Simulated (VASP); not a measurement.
# La2PI2 (P-3m1) in VASP: a series of runs

La2PI2 is run at these levels: PBEsol; tasks: single point, relaxation of cell and atoms.

All numbers are computed with VASP 6.6.1; they aren't measurements. Logs are shortened: lines on timing, memory, paths and dates and some standing lists are left out, and cuts for length are marked.

## (1) The cell of the first run

It takes space group P-3m1 (No. 164, trigonal). Conventional cell: a = 4.272 Å, b = 4.272 Å, c = 10.967 Å, α = 90.00°, β = 90.00°, γ = 120.00°. Within 4.5 Å of I (site symmetry 3m) lie 3 La at 3.25 Å and 9 I at 4.27 to 4.32 Å and 3 P at 4.46 Å. La (site symmetry 3m) has 3 P at 2.94 Å and 3 I at 3.25 Å and 3 La at 4.04 Å within 4.1 Å. P (site symmetry -3m) has 6 La at 2.94 Å within 3.9 Å.

## (2) Single point, PBEsol

File INCAR:

```
ALGO = Normal ; EDIFF = 1E-6
ENCUT = 520 ; GGA = PS
ISIF = 2 ; ISMEAR = 0
LASPH = True ; LCHARG = False
LREAL = False ; LWAVE = False
NBANDS = 28 ; NELM = 100
PREC = Accurate ; SIGMA = 0.05
```

File KPOINTS:

```
k-points
0
Gamma
  9 9 4
```

File POSCAR:

```
La2PI2
1.0
    4.2723812043     -0.0000000028      0.0000000000
   -2.1361905997      3.6999906590      0.0000000000
    0.0000000000      0.0000000000     10.9672874470
I La P
2 2 1
Direct
    0.6666666667      0.3333333333      0.6615565455
    0.3333333333      0.6666666667      0.3384434545
    0.3333333333      0.6666666667      0.8538609787
    0.6666666667      0.3333333333      0.1461390213
    0.0000000000      0.0000000000      0.0000000000
```

Potentials or basis: VASP PAW PBE potentials, release 64 (I, La, P).

The run is started by

```
$ cat potpaw_PBE.64/I/POTCAR potpaw_PBE.64/La/POTCAR potpaw_PBE.64/P/POTCAR > POTCAR
$ mpirun -np 1 vasp_std > vasp.out
```

OUTCAR:

```text
EDIFF = 1E-6
   ENCUT = 520
   GGA = PS
   ISIF = 2
   ISMEAR = 0
   LASPH = True
   LREAL = False
   NELM = 100
   PREC = Accurate

 ion  position               nearest neighbor table
   1  0.667  0.333  0.662-   3 3.25   3 3.25   3 3.25
   2  0.333  0.667  0.338-   4 3.25   4 3.25   4 3.25
   3  0.333  0.667  0.854-   5 2.94   5 2.94   5 2.94   1 3.25   1 3.25   1 3.25
   4  0.667  0.333  0.146-   5 2.94   5 2.94   5 2.94   2 3.25   2 3.25   2 3.25
   5  0.000  0.000  0.000-   3 2.94   4 2.94   4 2.94   3 2.94   4 2.94   3 2.94

  LATTYP: Found a hexagonal cell.
 ALAT       =     4.2723812043
 C/A-ratio  =     2.5670198708

  Lattice vectors:

 A1 = (   4.2723812043,  -0.0000000028,   0.0000000000)
 A2 = (  -2.1361905997,   3.6999906590,   0.0000000000)
 A3 = (   0.0000000000,   0.0000000000,  10.9672874470)

Analysis of symmetry for initial positions (statically):
=====================================================================
 Subroutine PRICEL returns:
 Original cell was already a primitive cell.

 Routine SETGRP: Setting up the symmetry group for a
 hexagonal supercell.

 Subroutine GETGRP returns: Found 12 space group operations
 (whereof 12 operations were pure point group operations)
 out of a pool of 24 trial point group operations.

The static configuration has the point symmetry D_3d.

Analysis of symmetry for dynamics (positions and initial velocities):
=====================================================================
 Subroutine PRICEL returns:
 Original cell was already a primitive cell.

 Routine SETGRP: Setting up the symmetry group for a
 hexagonal supercell.

 Subroutine GETGRP returns: Found 12 space group operations
 (whereof 12 operations were pure point group operations)
 out of a pool of 24 trial point group operations.

The dynamic configuration has the point symmetry D_3d.

 Subroutine INISYM returns: Found 12 space group operations
 (whereof 12 operations are pure point group operations),
 and found     1 'primitive' translations

----------------------------------------------------------------------------------------

                                     Primitive cell

  volume of cell :     173.3684

  direct lattice vectors                    reciprocal lattice vectors
     4.272381204 -0.000000003  0.000000000     0.234061511  0.135135476  0.000000000
    -2.136190600  3.699990659  0.000000000     0.000000000  0.270270953  0.000000000
     0.000000000  0.000000000 10.967287447     0.000000000  0.000000000  0.091180249

  length of vectors
     4.272381204  4.272381204 10.967287447     0.270270953  0.270270953  0.091180249

  position of ions in fractional coordinates (direct lattice)
     0.666666667  0.333333333  0.661556545
     0.333333333  0.666666667  0.338443455
     0.333333333  0.666666667  0.853860979
     0.666666667  0.333333333  0.146139021
     0.000000000  0.000000000  0.000000000

  ion indices of the primitive-cell ions
   primitive index   ion index
                 1           1
                 2           2
                 3           3
                 4           4
                 5           5

----------------------------------------------------------------------------------------

 KPOINTS: k-points

Automatic generation of k-mesh.
 Grid dimensions read from file:
 generate k-points for:    9    9    4

 Generating k-lattice:

  Cartesian coordinates                     Fractional coordinates (reciprocal lattice)
     0.026006835  0.015015053  0.000000000     0.111111111  0.000000000  0.000000000
     0.000000000  0.030030106  0.000000000     0.000000000  0.111111111  0.000000000
     0.000000000  0.000000000  0.022795062     0.000000000  0.000000000  0.250000000

  Length of vectors
     0.030030106  0.030030106  0.022795062

  Shift w.r.t. Gamma in fractional coordinates (k-lattice)
     0.000000000  0.000000000  0.000000000

 Subroutine IBZKPT returns following result:
 ===========================================

 Found     43 irreducible k-points:

 Following reciprocal coordinates:
            Coordinates               Weight
  0.000000  0.000000  0.000000      1.000000
  0.111111  0.000000  0.000000      6.000000
  0.222222  0.000000  0.000000      6.000000
  0.333333  0.000000  0.000000      6.000000
  0.444444  0.000000  0.000000      6.000000
  0.111111  0.111111  0.000000      6.000000
[... 16 lines left out ...]
  0.222222  0.111111  0.250000     12.000000
 -0.111111  0.333333  0.250000     12.000000
 [... further k-points ...]
   k-points           NKPTS =     43   k-points in BZ     NKDIM =     43   number of bands    NBANDS=     28
   number of dos      NEDOS =    301   number of ions     NIONS =      5
   total plane-waves  NPLWV =  86016
   dimension x,y,z NGX =    32 NGY =   32 NGZ =   84
   dimension x,y,z NGXF=    64 NGYF=   64 NGZF=  168
   ions per type =               2   2   1
   NGX,Y,Z   is equivalent  to a cutoff of  12.45, 12.45, 12.73 a.u.
   NGXF,Y,Z  is equivalent  to a cutoff of  24.90, 24.90, 25.47 a.u.
 SYSTEM =  unknown system
   PREC   = accura    normal or accurate (medium, high low for compatibility)
   ISTART =      0    job   : 0-new  1-cont  2-samecut
   ICHARG =      2    charge: 1-file 2-atom 10-const
   ISPIN  =      1    spin polarized calculation?
   LNONCOLLINEAR =      F non collinear calculations
   LSORBIT =      F    spin-orbit coupling
   LASPH  =      T    aspherical Exc in radial PAW
   ENCUT  =  520.0 eV  38.22 Ry    6.18 a.u.   7.94  7.94 20.39*2*pi/ulx,y,z
   NELM   =    100;   NELMIN=  2; NELMDL= -5     # of ELM steps
   EDIFF  = 0.1E-05   stopping-criterion for ELM
   LREAL  =      F    real-space projection
[... 7 lines left out ...]
   TEBEG  =    0.0;   TEEND  =   0.0 temperature during run
   PSTRESS=    0.0 pullay stress
   NELECT =      41.0000    total number of electrons
   NUPDOWN=      -1.0000    fix difference up-down
   EMIN   =  10.00;   EMAX   =-10.00  energy-range for DOS
   EFERMI =   0.00;   METHOD = LEGACY
   ISMEAR =     0;   SIGMA  =   0.05  broadening in eV -4-tet -1-fermi 0-gaus
   EFERMI_NEDOS =   21; number of points for ismear=-14 and -15
   IALGO  =     38    algorithm
   IMIX   =      4    mixing-type and parameters
     AMIX     =   0.40;   BMIX     =  1.00
     AMIX_MAG =   1.60;   BMIX_MAG =  1.00
  volume/ion in A,a.u.               =      34.67       233.99
  Fermi-wavevector in a.u.,A,eV,Ry     =   1.012386  1.913132 13.944959  1.024926
  Thomas-Fermi vector in A             =   2.145492
   LORBIT       =      0    0 simple, 1 ext, 2 COOP (PROOUT), +10 PAW based schemes
   GGA     = PS    functional components
   LHFCALC =     F    Hartree Fock is set to
   AEXX    =    0.0000 exact exchange contribution
   IVDW    =     0    specifies the selected vdW correction
   LEPSILON=     F    determine dielectric tensor
   LRPA    =     F    only Hartree local field effects (RPA)
 non-spin polarized calculation
 Gauss-broadening in eV      SIGMA  =   0.05
  energy-cutoff  :      520.00
  volume of cell :      173.37
 maximum number of plane-waves:      4710
   NGX = 15   NGY = 15   NGZ = 41

 number of electron      40.9999997 magnetization

 Free energy of the ion-electron system (eV)
  ---------------------------------------------------
  ext. energy  EPLUGINS =         0.00000000
  ---------------------------------------------------
  free energy    TOTEN  =       -27.96570505 eV

  energy without entropy =      -27.96164939  energy(sigma->0) =      -27.96367722

 E-fermi :   5.9787     XC(G=0):  -9.0056

 val. band max:        5.9679374961   @ k =   0.2222   0.0000   0.2500
 cond. band min:       5.9898760568   @ k =   0.2222   0.0000   0.0000
 fundamental gap:      0.0219385607
 Fermi energy:         5.9786715008

 k-point     1 :       0.0000    0.0000    0.0000
  band No.  band energies     occupation
      1     -26.8131      2.00000
      2     -26.7682      2.00000
      3     -11.0206      2.00000
      4     -10.5664      2.00000
      5     -10.4083      2.00000
      6     -10.4083      2.00000
[... 20 lines left out ...]
     27       7.9146      0.00000
     28       7.9384      0.00000

 k-point     2 :       0.1111    0.0000    0.0000
  band No.  band energies     occupation
      1     -26.8082      2.00000
      2     -26.7657      2.00000
      3     -10.9888      2.00000
      4     -10.5966      2.00000
      5     -10.4427      2.00000
      6     -10.4275      2.00000
[... 20 lines left out ...]
     27       7.9189      0.00000
     28       7.9549      0.00000

 k-point     3 :       0.2222    0.0000    0.0000
  band No.  band energies     occupation
      1     -26.7952      2.00000
      2     -26.7597      2.00000
      3     -10.9130      2.00000
      4     -10.7159      2.00000
      5     -10.5858      2.00000
      6     -10.4709      2.00000
[... 20 lines left out ...]
     27       7.9031      0.00000
     28       7.9558      0.00000

 k-point     4 :       0.3333    0.0000    0.0000
  band No.  band energies     occupation
      1     -26.7794      2.00000
      2     -26.7539      2.00000
      3     -10.9364      2.00000
      4     -10.8027      2.00000
      5     -10.6783      2.00000
      6     -10.5157      2.00000
[... 20 lines left out ...]
     27       7.9010      0.00000
     28       8.0012      0.00000

 k-point     5 :       0.4444    0.0000    0.0000
  band No.  band energies     occupation
      1     -26.7675      2.00000
      2     -26.7516      2.00000
      3     -11.0382      2.00000
      4     -10.8565      2.00000
      5     -10.6284      2.00000
      6     -10.5436      2.00000
[... 20 lines left out ...]
     27       7.9045      0.00000
     28       8.0204      0.00000

 k-point     6 :       0.1111    0.1111    0.0000
  band No.  band energies     occupation
      1     -26.7992      2.00000
      2     -26.7614      2.00000
      3     -10.9336      2.00000
      4     -10.6649      2.00000
      5     -10.5637      2.00000
      6     -10.4428      2.00000
[... 463 lines left out ...]
      5     -10.6278      2.00000
      6     -10.5436      2.00000
[... 20 lines left out ...]
     27       7.9068      0.00000
     28       8.0296      0.00000

 k-point    22 :       0.1111    0.1111    0.2500
  band No.  band energies     occupation
      1     -26.7992      2.00000
      2     -26.7614      2.00000
      3     -10.9327      2.00000
      4     -10.6663      2.00000
      5     -10.5632      2.00000
      6     -10.4428      2.00000
[... 20 lines left out ...]
     27       7.9133      0.00000
     28       7.9643      0.00000

 k-point    23 :       0.2222    0.1111    0.2500
  band No.  band energies     occupation
      1     -26.7847      2.00000
      2     -26.7556      2.00000
      3     -10.8833      2.00000
      4     -10.7781      2.00000
      5     -10.6733      2.00000
      6     -10.5086      2.00000
[... 20 lines left out ...]
     27       7.9054      0.00000
     28       7.9592      0.00000

 k-point    24 :      -0.1111    0.3333    0.2500
  band No.  band energies     occupation
      1     -26.7847      2.00000
      2     -26.7556      2.00000
      3     -10.8829      2.00000
      4     -10.7792      2.00000
      5     -10.6725      2.00000
      6     -10.5088      2.00000
[... 20 lines left out ...]
     27       7.9081      0.00000
     28       7.9817      0.00000

 [... further k-points ...]

------------------------ aborting loop because EDIFF is reached ----------------------------------------

  FORCE on cell =-STRESS in cart. coord.  units (eV):
  Direction    XX          YY          ZZ          XY          YZ          ZX
  --------------------------------------------------------------------------------------
  -------------------------------------------------------------------------------------
  Total       -0.0363649     -0.0363649     -0.0341706     -0.0000000     -0.0000000     -0.0000000
  in kB       -0.3360645     -0.3360645     -0.3157861     -0.0000000     -0.0000000     -0.0000000
  external PRESSURE =      -0.3293050 kB  Pullay stress =       0.0000000 kB

 VOLUME and BASIS-vectors are now :
 -----------------------------------------------------------------------------
  energy-cutoff  :      520.00
  volume of cell :      173.37
      direct lattice vectors                 reciprocal lattice vectors
     4.272381204 -0.000000003  0.000000000     0.234061511  0.135135476  0.000000000
    -2.136190600  3.699990659  0.000000000     0.000000000  0.270270953  0.000000000
     0.000000000  0.000000000 10.967287447     0.000000000  0.000000000  0.091180249

 POSITION                                       TOTAL-FORCE (eV/Angst)
 -----------------------------------------------------------------------------------
      2.13619      1.23333      7.25548         0.000000      0.000000      0.000707
      0.00000      2.46666      3.71181         0.000000      0.000000     -0.000707
      0.00000      2.46666      9.36454        -0.000000      0.000000      0.004176
      2.13619      1.23333      1.60275         0.000000     -0.000000     -0.004176
      0.00000      0.00000      0.00000         0.000000      0.000000      0.000000
 -----------------------------------------------------------------------------------
    total drift:                               -0.000000      0.000000     -0.000000

  FREE ENERGIE OF THE ION-ELECTRON SYSTEM (eV)
  ---------------------------------------------------
  free  energy   TOTEN  =       -27.9657050535 eV

  energy  without entropy=      -27.9616493881  energy(sigma->0) =      -27.96367722
```

Run time: 2.5 min. Hardware: 1 thread of Intel Xeon 6975P-C (Granite Rapids), shared host; peak memory 0.44 GiB.

What came out:

| Property | Result |
| --- | --- |
| Free energy | -27.9657 eV |
| Pressure | 0.0 GPa |
| Largest force | 0.004 eV/Å |
| Band gap on the k mesh | zero (an odd number of electrons rules out a gap without spin polarisation) |

Forces in eV/Å, atoms in the order of the input:
```
I    0.000  0.000  0.001
I    0.000  0.000 -0.001
La   0.000  0.000  0.004
La   0.000  0.000 -0.004
P    0.000  0.000  0.000
```

Caveat: the PAW data sets were made with another functional, which shifts forces and pressure a little; spin-orbit coupling is left out, which moves the levels of the heavy elements; an odd number of electrons without spin polarisation forces a metal; a magnetic or distorted state may lie lower.

## (3) Single point, PBEsol

File INCAR:

```
ALGO = Normal
EDIFF = 1E-6
ENCUT = 520
GGA = PS
ISIF = 2
ISMEAR = 0
LASPH = True
LCHARG = False
LREAL = Auto
LWAVE = False
NBANDS = 98
NELM = 60
PREC = Accurate
SIGMA = 0.05
```

File KPOINTS:

```
Automatic mesh
0
Gamma
  3 3 2
  0 0 0.5
```

File POSCAR:

```
La2PI2
1.0
    4.2723812092      7.3999813123      0.0000000000
   -8.5447624086      0.0000000057      0.0000000000
    0.0000000000      0.0000000000     10.9672874470
I La P
8 8 4
Direct
    0.1666666667      0.3333333333      0.6615565455
    0.1666666667      0.8333333333      0.6615565455
    0.6666666667      0.3333333333      0.6615565455
    0.6666666667      0.8333333333      0.6615565455
    0.3333333333      0.6666666667      0.3384434545
    0.3333333333      0.1666666667      0.3384434545
    0.8333333333      0.6666666667      0.3384434545
    0.8333333333      0.1666666667      0.3384434545
    0.3333333333      0.6666666667      0.8538609787
    0.3333333333      0.1666666667      0.8538609787
    0.8333333333      0.6666666667      0.8538609787
    0.8333333333      0.1666666667      0.8538609787
    0.1666666667      0.3333333333      0.1461390213
    0.1666666667      0.8333333333      0.1461390213
    0.6666666667      0.3333333333      0.1461390213
    0.6666666667      0.8333333333      0.1461390213
    0.5000000000      0.0000000000      0.0000000000
    0.5000000000      0.5000000000      0.0000000000
    0.0000000000      0.0000000000      0.0000000000
    0.0000000000      0.5000000000      0.0000000000
```

Potentials or basis: VASP PAW PBE potentials, release 64 (I, La, P).

The run is started by

```
$ cat potpaw_PBE.64/I/POTCAR potpaw_PBE.64/La/POTCAR potpaw_PBE.64/P/POTCAR > POTCAR
$ mpirun -np 1 vasp_std > vasp.out
```

Wall time 9.7 min (1 thread of Intel Xeon 6975P-C (Granite Rapids), shared host); peak memory 0.79 GiB.

The run converged. Its results:

```yaml
Free_energy: -111.7483 eV
Pressure: 0.0 GPa
Largest_force: 0.017 eV/Å
Band_gap_on_the_k_mesh: zero (bands 82 and 83 overlap by 0.93 eV)
```

Forces on the atoms (eV/Å):
```
I    0.000  0.000 -0.017
I    0.000  0.000 -0.017
I    0.000  0.000 -0.017
I    0.000  0.000 -0.017
I    0.000  0.000  0.017
I    0.000  0.000  0.017
I    0.000  0.000  0.017
I    0.000  0.000  0.017
La   0.000  0.000  0.015
La   0.000  0.000  0.015
La   0.000  0.000  0.015
La   0.000  0.000  0.015
La   0.000  0.000 -0.015
La   0.000  0.000 -0.015
La   0.000  0.000 -0.015
La   0.000  0.000 -0.015
P    0.000  0.000  0.000
P    0.000  0.000  0.000
P    0.000  0.000  0.000
P    0.000  0.000  0.000
```

Levels at points of the mesh, in eV from the Fermi level:
```tsv
k point	band 79	band 80	band 81	band 82	band 83	band 84	band 85	band 86	band 87	band 88
(0.00, 0.00, 0.25)	-1.77	-1.77	-0.72	-0.72	-0.72	0.84	0.88	0.88	1.29	1.29
```

Caveat: the PAW data sets were made with another functional, which shifts forces and pressure a little; spin-orbit coupling is left out, which moves the levels of the heavy elements.

(Continued in part 2 of 2.)

The gap in the log of VASP goes by the Fermi energy; the results here count the filled bands.